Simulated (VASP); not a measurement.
# LiMg3 (Fm-3m) in VASP: single point with PBEsol

Aim: the single point of LiMg3 with PBEsol.

Program: VASP 6.6.1. These are calculated values, not measurements. Logs are shortened: lines on timing, memory, paths and dates and some standing lists are left out, and cuts for length are marked.

### 1 The cell of the first run

It takes space group Fm-3m (No. 225, cubic). Conventional cell: a = 6.967 Å, b = 6.967 Å, c = 6.967 Å, α = 90.00°, β = 90.00°, γ = 90.00°. Within 4.0 Å of Li (site symmetry m-3m) lie 14 Mg at 3.02 to 3.48 Å. Within 4.0 Å of Mg (site symmetry m-3m) lie 8 Mg at 3.02 Å and 6 Li at 3.48 Å. Mg (site symmetry -43m) has 4 Li at 3.02 Å and 10 Mg at 3.02 to 3.48 Å within 4.0 Å.

### 2 Single point, PBEsol

Input file INCAR:

```
SYSTEM = LiMg3
PREC = Accurate ; ENCUT = 750
EDIFF = 1E-6 ; ISMEAR = 1
SIGMA = 0.01 ; LREAL = .FALSE.
LASPH = .TRUE. ; NELM = 120
ALGO = Normal ; ISIF = 2
LWAVE = .FALSE. ; LCHARG = .FALSE.
GGA = PS ; NBANDS = 12
GGA_COMPAT = .FALSE.
```

Input file KPOINTS:

```
Automatic mesh
0
G
  4 4 4
  0 0 0
```

Input file POSCAR:

```
LiMg3
1.0
    0.0000000000      3.4836850000      3.4836850000
    3.4836850000      0.0000000000      3.4836850000
    3.4836850000      3.4836850000      0.0000000000
Li Mg
1 3
Direct
    0.5000000000      0.5000000000      0.5000000000
    0.0000000000      0.0000000000      0.0000000000
    0.2500000000      0.2500000000      0.2500000000
    0.7500000000      0.7500000000      0.7500000000
```

Potentials or basis: VASP PAW PBE potentials, release 64 (Li_sv, Mg).

On the command line:

```console
> cat potpaw_PBE.64/Li_sv/POTCAR potpaw_PBE.64/Mg/POTCAR > POTCAR
> mpirun -np 1 vasp_std > vasp.out
```

OUTCAR:

```text
SYSTEM = LiMg3
   PREC = Accurate
   ENCUT = 750
   EDIFF = 1E-6
   ISMEAR = 1
   LREAL = .FALSE.
   LASPH = .TRUE.
   NELM = 120
   ISIF = 2
   GGA = PS

 ion  position               nearest neighbor table
   1  0.500  0.500  0.500-   3 3.02   3 3.02   3 3.02   3 3.02   4 3.02   4 3.02   4 3.02   4 3.02

   2  0.000  0.000  0.000-   4 3.02   4 3.02   4 3.02   3 3.02   4 3.02   3 3.02   3 3.02   3 3.02

   3  0.250  0.250  0.250-   2 3.02   2 3.02   2 3.02   1 3.02   2 3.02   1 3.02   1 3.02   1 3.02
                             4 3.48   4 3.48   4 3.48   4 3.48   4 3.48   4 3.48
   4  0.750  0.750  0.750-   1 3.02   1 3.02   1 3.02   1 3.02   2 3.02   2 3.02   2 3.02   2 3.02
                             3 3.48   3 3.48   3 3.48   3 3.48   3 3.48   3 3.48

  LATTYP: Found a face centered cubic cell.
 ALAT       =     6.9673700000

  Lattice vectors:

 A1 = (   0.0000000000,   3.4836850000,   3.4836850000)
 A2 = (   3.4836850000,   0.0000000000,   3.4836850000)
 A3 = (   3.4836850000,   3.4836850000,   0.0000000000)

Analysis of symmetry for initial positions (statically):
=====================================================================
 Subroutine PRICEL returns:
 Original cell was already a primitive cell.

 Routine SETGRP: Setting up the symmetry group for a
 face centered cubic supercell.

 Subroutine GETGRP returns: Found 48 space group operations
 (whereof 48 operations were pure point group operations)
 out of a pool of 48 trial point group operations.

The static configuration has the point symmetry O_h .

Analysis of symmetry for dynamics (positions and initial velocities):
=====================================================================
 Subroutine PRICEL returns:
 Original cell was already a primitive cell.

 Routine SETGRP: Setting up the symmetry group for a
 face centered cubic supercell.

 Subroutine GETGRP returns: Found 48 space group operations
 (whereof 48 operations were pure point group operations)
 out of a pool of 48 trial point group operations.

The dynamic configuration has the point symmetry O_h .

 Subroutine INISYM returns: Found 48 space group operations
 (whereof 48 operations are pure point group operations),
 and found     1 'primitive' translations

----------------------------------------------------------------------------------------

                                     Primitive cell

  volume of cell :      84.5564

  direct lattice vectors                    reciprocal lattice vectors
     0.000000000  3.483685000  3.483685000    -0.143526180  0.143526180  0.143526180
[... 88 lines left out ...]
   ISMEAR =     1;   SIGMA  =   0.01  broadening in eV -4-tet -1-fermi 0-gaus
   EFERMI_NEDOS =   21; number of points for ismear=-14 and -15
   IALGO  =     38    algorithm
   IMIX   =      4    mixing-type and parameters
     AMIX     =   0.40;   BMIX     =  1.00
     AMIX_MAG =   1.60;   BMIX_MAG =  1.00
  volume/ion in A,a.u.               =      21.14       142.65
  Fermi-wavevector in a.u.,A,eV,Ry     =   0.775842  1.466129  8.189772  0.601931
  Thomas-Fermi vector in A             =   1.878195
   LORBIT       =      0    0 simple, 1 ext, 2 COOP (PROOUT), +10 PAW based schemes
   GGA     = PS    functional components
   LHFCALC =     F    Hartree Fock is set to
   AEXX    =    0.0000 exact exchange contribution
   IVDW    =     0    specifies the selected vdW correction
   LEPSILON=     F    determine dielectric tensor
   LRPA    =     F    only Hartree local field effects (RPA)
 non-spin polarized calculation
 Methfessel and Paxton  Order N= 1 SIGMA  =   0.01
  energy-cutoff  :      750.00
  volume of cell :       84.56
 maximum number of plane-waves:      3984
 NGX is ok and might be reduce to    48
   NGX = 21   NGY = 21   NGZ = 21

 number of electron       8.9999998 magnetization

 Free energy of the ion-electron system (eV)
  ---------------------------------------------------
  ext. energy  EPLUGINS =         0.00000000
  ---------------------------------------------------
  free energy    TOTEN  =        -7.17008204 eV

  energy without entropy =       -7.16965613  energy(sigma->0) =       -7.16994007

 E-fermi :   2.6707     XC(G=0):  -8.3716

 val. band max:        2.2623728157   @ k =   0.2500   0.2500   0.0000
 cond. band min:       2.6725966251   @ k =  -0.2500   0.2500   0.0000
 fundamental gap:      0.4102238094
 Fermi energy:         2.6706519971

 k-point     1 :       0.0000    0.0000    0.0000
  band No.  band energies     occupation
      1     -43.4687      2.00000
      2      -4.1132      2.00000
      3       4.0561      0.00000
      4       4.0561      0.00000
      5       4.0561      0.00000
      6       4.1477      0.00000
      7       4.1477      0.00000
      8       4.1477      0.00000
      9       6.1814      0.00000
     10       6.8302      0.00000
     11       6.8302      0.00000
     12       6.8302      0.00000
[... 91 lines left out ...]
 k-point     8 :      -0.2500    0.5000    0.2500
  band No.  band energies     occupation
      1     -43.4687      2.00000
      2      -0.7599      2.00000
      3      -0.6814      2.00000
      4      -0.6814      2.00000
      5       0.3866      2.00000
      6       5.2651      0.00000
      7       5.2651      0.00000
      8       5.2811      0.00000
      9       5.8975      0.00000
     10       9.9737      0.00000
     11      10.0301      0.00000
     12      10.0301      0.00000

------------------------ aborting loop because EDIFF is reached ----------------------------------------

  FORCE on cell =-STRESS in cart. coord.  units (eV):
  Direction    XX          YY          ZZ          XY          YZ          ZX
  --------------------------------------------------------------------------------------
  -------------------------------------------------------------------------------------
  Total        0.0633839      0.0633839      0.0633839      0.0000000     -0.0000000     -0.0000000
  in kB        1.2010005      1.2010005      1.2010005      0.0000000     -0.0000000     -0.0000000
  external PRESSURE =       1.2010005 kB  Pullay stress =       0.0000000 kB

 VOLUME and BASIS-vectors are now :
 -----------------------------------------------------------------------------
  energy-cutoff  :      750.00
  volume of cell :       84.56
      direct lattice vectors                 reciprocal lattice vectors
     0.000000000  3.483685000  3.483685000    -0.143526180  0.143526180  0.143526180
     3.483685000  0.000000000  3.483685000     0.143526180 -0.143526180  0.143526180
     3.483685000  3.483685000  0.000000000     0.143526180  0.143526180 -0.143526180

 POSITION                                       TOTAL-FORCE (eV/Angst)
 -----------------------------------------------------------------------------------
      3.48368      3.48368      3.48368         0.000000     -0.000000      0.000000
      0.00000      0.00000      0.00000         0.000000     -0.000000      0.000000
      1.74184      1.74184      1.74184         0.000000      0.000000     -0.000000
      5.22553      5.22553      5.22553        -0.000000     -0.000000      0.000000
 -----------------------------------------------------------------------------------
    total drift:                               -0.000000     -0.000000     -0.000000

  FREE ENERGIE OF THE ION-ELECTRON SYSTEM (eV)
  ---------------------------------------------------
  free  energy   TOTEN  =        -7.1700820430 eV

  energy  without entropy=       -7.1696561305  energy(sigma->0) =       -7.16994007
```

stdout:

```text
POSCAR found type information on POSCAR LiMg
 POSCAR found :  2 types and       4 ions
 scaLAPACK will be used
 -----------------------------------------------------------------------------
|                                                                             |
|                                                                             |
|     You enforced a specific xc type in the INCAR file but a different       |
|     I HOPE YOU KNOW WHAT YOU ARE DOING!                                     |
|                                                                             |
 -----------------------------------------------------------------------------

 LDA part: xc-table for (Slater+PW92), standard interpolation
 POSCAR, INCAR and KPOINTS ok, starting setup
 FFT: planning ... GRIDC
 FFT: planning ... GRID_SOFT
 FFT: planning ... GRID
 WAVECAR not read
 entering main loop
```

It took 31 s on 1 thread of Intel Xeon Platinum 8259CL at 2.50GHz (Skylake/Cascade Lake), shared host; peak memory 0.3 GiB.

Results:

```yaml
Free_energy: -7.1701 eV
Pressure: 0.1 GPa
Band_gap_on_the_k_mesh: zero (an odd number of electrons rules out a gap without spin polarisation)
```

Caveat: the k points lie up to 0.39 Å⁻¹ apart, too coarse for converged energies and pressures of a metal; the PAW data sets were made with another functional, which shifts forces and pressure a little.

The gap in the log of VASP goes by the Fermi energy; the results here count the filled bands.